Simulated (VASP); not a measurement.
**Electronic screening in RaF2**

Wanted: eps infinity of RaF2, and its cost. The cell is of the fluorite type, one of the forms listed for this formula. The start is a cell from a database of measured crystal structures.

Method: PBE; plane waves and PAW (Ra_sv, F), in the first sound run; inputs show where later runs differ, in VASP 6.6.1.

The database entry behind the starting cell is an old determination (1936), so it need not match the best structure at ambient conditions.

## Step 1: The starting structure

The structure is cubic, space group Fm-3m (No. 225). Conventional cell: a = 6.368 Å, b = 6.368 Å, c = 6.368 Å, α = 90.00°, β = 90.00°, γ = 90.00°. Ra has 8 F at 2.76 Å nearest. F has 4 Ra at 2.76 Å nearest. Farther neighbours and most contacts between anions are not listed.

Structure file:

```
Ra F
1.0
     0.00000    3.18400    3.18400
     3.18400    0.00000    3.18400
     3.18400    3.18400    0.00000
Ra F
1 2
Cartesian
  0.0000 0.0000 0.0000
  4.7760 4.7760 4.7760
  1.5920 1.5920 1.5920
```

## Step 2: Ground state

Linear response needs an insulator, so the gap is checked first.

File INCAR:

```
SYSTEM = RaF2
PREC = Accurate
ENCUT = 520
EDIFF = 1E-07
NELM = 100
ISMEAR = 0
SIGMA = 0.01
LREAL = .FALSE.
ALGO = Normal
GGA = PE
NBANDS = 18
LORBIT = 11
LWAVE = .FALSE.
LCHARG = .FALSE.
KPAR = 8
```

File POSCAR:

```
RaF2
1.0
    0.0000000000      3.1840000000      3.1840000000
    3.1840000000      0.0000000000      3.1840000000
    3.1840000000      3.1840000000      0.0000000000
Ra F
1 2
Direct
    0.0000000000      0.0000000000      0.0000000000
    0.7500000000      0.7500000000      0.7500000000
    0.2500000000      0.2500000000      0.2500000000
```

File KPOINTS:

```
Automatic mesh
0
Gamma
6 6 6
0 0 0
```

The projector-augmented-wave data sets are Ra_sv and F (PBE family, release 64).

Launch:

```bash
$ mpirun -np 8 vasp_std
```

Log:

```text
[banner, memory and clock lines left out]
running    8 mpi-ranks, on    1 nodes
 distrk:  each k-point on    1 cores,    8 groups
 distr:  one band on    1 cores,    1 groups

 POSCAR found type information on POSCAR RaF
 POSCAR found :  2 types and       3 ions
|                                                                             |
|           W    W    AA    RRRRR   N    N  II  N    N   GGGG   !!!           |
|           W    W   A  A   R    R  NN   N  II  NN   N  G    G  !!!           |
|           W    W  A    A  R    R  N N  N  II  N N  N  G       !!!           |
|           W WW W  AAAAAA  RRRRR   N  N N  II  N  N N  G  GGG   !            |
|           WW  WW  A    A  R   R   N   NN  II  N   NN  G    G                |
|           W    W  A    A  R    R  N    N  II  N    N   GGGG   !!!           |
|                                                                             |
|     For optimal performance we recommend to set                             |
|       NCORE = 2 up to number-of-cores-per-socket                            |
|     NCORE specifies how many cores store one orbital (NPAR=cpu/NCORE).      |
|     This setting can greatly improve the performance of VASP for DFT.       |
|     The default, NCORE=1 might be grossly inefficient on modern             |
|     multi-core architectures or massively parallel machines. Do your        |
|     Unfortunately you need to use the default for GW and RPA                |
|     calculations (for HF NCORE is supported but not extensively tested      |
|     yet).                                                                   |
|                                                                             |

 LDA part: xc-table for (Slater+PW92), standard interpolation
 POSCAR, INCAR and KPOINTS ok, starting setup
 FFT: planning ... GRIDC
 FFT: planning ... GRID_SOFT
 FFT: planning ... GRID
 WAVECAR not read
 entering main loop
       N       E                     dE             d eps       ncg     rms          rms(c)
DAV:   1     0.229777491991E+03    0.22978E+03   -0.11560E+04   576   0.123E+03
DAV:   2    -0.272980504899E+01   -0.23251E+03   -0.22712E+03   824   0.306E+02
DAV:   3    -0.178710251926E+02   -0.15141E+02   -0.15114E+02   752   0.956E+01
DAV:   4    -0.181728063075E+02   -0.30178E+00   -0.30166E+00   968   0.136E+01
DAV:   5    -0.181784406663E+02   -0.56344E-02   -0.56338E-02   780   0.113E+00    0.107E+01
DAV:   6    -0.162702272240E+02    0.19082E+01   -0.82131E+00   624   0.235E+01    0.356E+00
DAV:   7    -0.162998430625E+02   -0.29616E-01   -0.65140E-01   704   0.582E+00    0.826E+00
DAV:   8    -0.163012512248E+02   -0.14082E-02   -0.12388E-02   954   0.754E-01    0.861E+00
DAV:   9    -0.163296528951E+02   -0.28402E-01   -0.86535E-02   626   0.271E+00    0.200E+00
DAV:  10    -0.163234593981E+02    0.61935E-02   -0.12674E-02   764   0.837E-01    0.246E+00
DAV:  11    -0.163238100960E+02   -0.35070E-03   -0.59188E-03   608   0.488E-01    0.544E-01
DAV:  12    -0.163233623209E+02    0.44778E-03   -0.17969E-03   800   0.279E-01    0.107E-01
DAV:  13    -0.163233250681E+02    0.37253E-04   -0.10197E-03   768   0.224E-01    0.224E-01
DAV:  14    -0.163233189741E+02    0.60941E-05   -0.92509E-05   824   0.710E-02    0.246E-01
DAV:  15    -0.163233165888E+02    0.23853E-05   -0.33399E-06   702   0.126E-02    0.138E-01
DAV:  16    -0.163233143610E+02    0.22278E-05   -0.26020E-06   694   0.122E-02    0.619E-02
DAV:  17    -0.163233132323E+02    0.11287E-05   -0.17598E-06   932   0.881E-03    0.264E-02
DAV:  18    -0.163233128113E+02    0.42096E-06   -0.11457E-06   866   0.734E-03    0.572E-03
DAV:  19    -0.163233128126E+02   -0.12740E-08   -0.18467E-07   462   0.314E-03
   1 F= -.16323313E+02 E0= -.16323313E+02  d E =-.923753E-13
```

Wall time 13 s (8 MPI ranks of AMD EPYC 7R43, shared host); peak memory 1.7 GiB; 98 s of CPU time.

The logs omit lines about the potential files and the build; timing stands in the text.

From OUTCAR (step 2):

```text
ion  position               nearest neighbor table
   1  0.000  0.000  0.000-   2 2.76   2 2.76   2 2.76   3 2.76   3 2.76   3 2.76   3 2.76   2 2.76

  LATTYP: Found a face centered cubic cell.
 ALAT       =     6.3680000000

 Subroutine GETGRP returns: Found 48 space group operations
 (whereof 48 operations were pure point group operations)

The static configuration has the point symmetry O_h .

 Found     16 irreducible k-points:

   k-points           NKPTS =     16   k-points in BZ     NKDIM =     16   number of bands    NBANDS=     18

   dimension x,y,z NGX =    36 NGY =   36 NGZ =   36
   dimension x,y,z NGXF=    72 NGYF=   72 NGZF=   72

   ENCUT  =  520.0 eV  38.22 Ry    6.18 a.u.   8.37  8.37  8.37*2*pi/ulx,y,z

   NELECT =      24.0000    total number of electrons

 k-points in reciprocal lattice and weights: Automatic mesh
   0.00000000  0.00000000  0.00000000       0.005
   0.16666667  0.00000000  0.00000000       0.037
   0.33333333  0.00000000  0.00000000       0.037
   0.50000000  0.00000000  0.00000000       0.019
   0.16666667  0.16666667  0.00000000       0.028
   0.33333333  0.16666667  0.00000000       0.111
   0.50000000  0.16666667  0.00000000       0.111
  -0.33333333  0.16666667  0.00000000       0.111
  -0.16666667  0.16666667  0.00000000       0.056
[...]
-0.33333333  0.33333333  0.16666667       0.111
  -0.33333333  0.50000000  0.16666667       0.056

 average (electrostatic) potential at core
       1 -56.6310       2 -76.5151       3 -76.5151

 E-fermi :  -0.9600

 k-point     1 :       0.0000    0.0000    0.0000
  band No.  band energies     occupation
    ...
      8      -2.4276      2.00000
      9      -2.4276      2.00000
     10      -1.1469      2.00000
     11      -1.1469      2.00000
     12      -1.1469      2.00000
     13       5.0736      0.00000
     14       8.8203      0.00000
     15       8.8203      0.00000
     16      10.9335      0.00000
     17      10.9335      0.00000
    ...

 k-point     2 :       0.1667    0.0000    0.0000
  band No.  band energies     occupation
    ...
      8      -2.3203      2.00000
      9      -2.1425      2.00000
     10      -1.3378      2.00000
     11      -1.1547      2.00000
     12      -1.1547      2.00000
     13       5.7411      0.00000
     14       8.7225      0.00000
     15       8.7225      0.00000
     16      10.5189      0.00000
     17      10.9854      0.00000
    ...

 k-point     3 :       0.3333    0.0000    0.0000
  band No.  band energies     occupation
    ...
      8      -2.1374      2.00000
      9      -1.6898      2.00000
     10      -1.5169      2.00000
     11      -1.1398      2.00000
     12      -1.1398      2.00000
     13       7.0497      0.00000
     14       8.6255      0.00000
     15       8.6255      0.00000
     16       9.3920      0.00000
     17      11.2077      0.00000
    ...

  Total        0.7202179      0.7202179      0.7202179     -0.0000000      0.0000000     -0.0000000
  in kB       17.8741474     17.8741474     17.8741474     -0.0000000      0.0000000     -0.0000000
  external PRESSURE =      17.8741474 kB  Pullay stress =       0.0000000 kB

  energy-cutoff  :      520.00
  volume of cell :       64.56
      direct lattice vectors                 reciprocal lattice vectors
     0.000000000  3.184000000  3.184000000    -0.157035176  0.157035176  0.157035176
     3.184000000  0.000000000  3.184000000     0.157035176 -0.157035176  0.157035176
     3.184000000  3.184000000  0.000000000     0.157035176  0.157035176 -0.157035176

 POSITION                                       TOTAL-FORCE (eV/Angst)
 -----------------------------------------------------------------------------------
      0.00000      0.00000      0.00000        -0.000000      0.000000      0.000000
      4.77600      4.77600      4.77600        -0.000000     -0.000000     -0.000000
      1.59200      1.59200      1.59200         0.000000      0.000000      0.000000
 -----------------------------------------------------------------------------------
    total drift:                                0.000000      0.000000      0.000000

  FREE ENERGIE OF THE ION-ELECTRON SYSTEM (eV)
  ---------------------------------------------------
  free  energy   TOTEN  =       -16.3233128126 eV

  energy  without entropy=      -16.3233128126  energy(sigma->0) =      -16.32331281

 total charge
# of ion       s       p       d       f       tot
--------------------------------------------------
    1        1.970   5.342   0.149   0.059   7.519
    2        1.735   4.355   0.000   0.000   6.090
    3        1.735   4.355   0.000   0.000   6.090
--------------------------------------------------
tot          5.441  14.051   0.149   0.059  19.700

[... 3 further parts left out ...]
```

The gap is read on the k-mesh alone, so it is an upper bound where the band edges lie off the mesh.

Numbers from this step:

| Property | Result |
| --- | --- |
| free energy (TOTEN) | -16.32 eV |
| Fermi energy | -0.96 eV |
| pressure | 1.787 GPa |
| gap on the k-mesh | 6.081 eV |
| least direct gap on the k-mesh | 6.220 eV |

The cell has a gap of 6.08 eV on this mesh. Spin-orbit coupling is left out, which can shift or reorder these edges.

(Continued in part 2 of 4.)

[Lines on the potential files, build, host, timing and source positions are cut from VASP's logs without a mark.]

[Logs are printed without paths, hosts, clocks, repeated set-up lines and the standing remarks that a program may print on its own settings, such as how far it seeks lower states.]

[Hosts, paths, dates, database ids (printed as entryN), source tags and the programs' standing remarks are cut or masked in the printed files.]
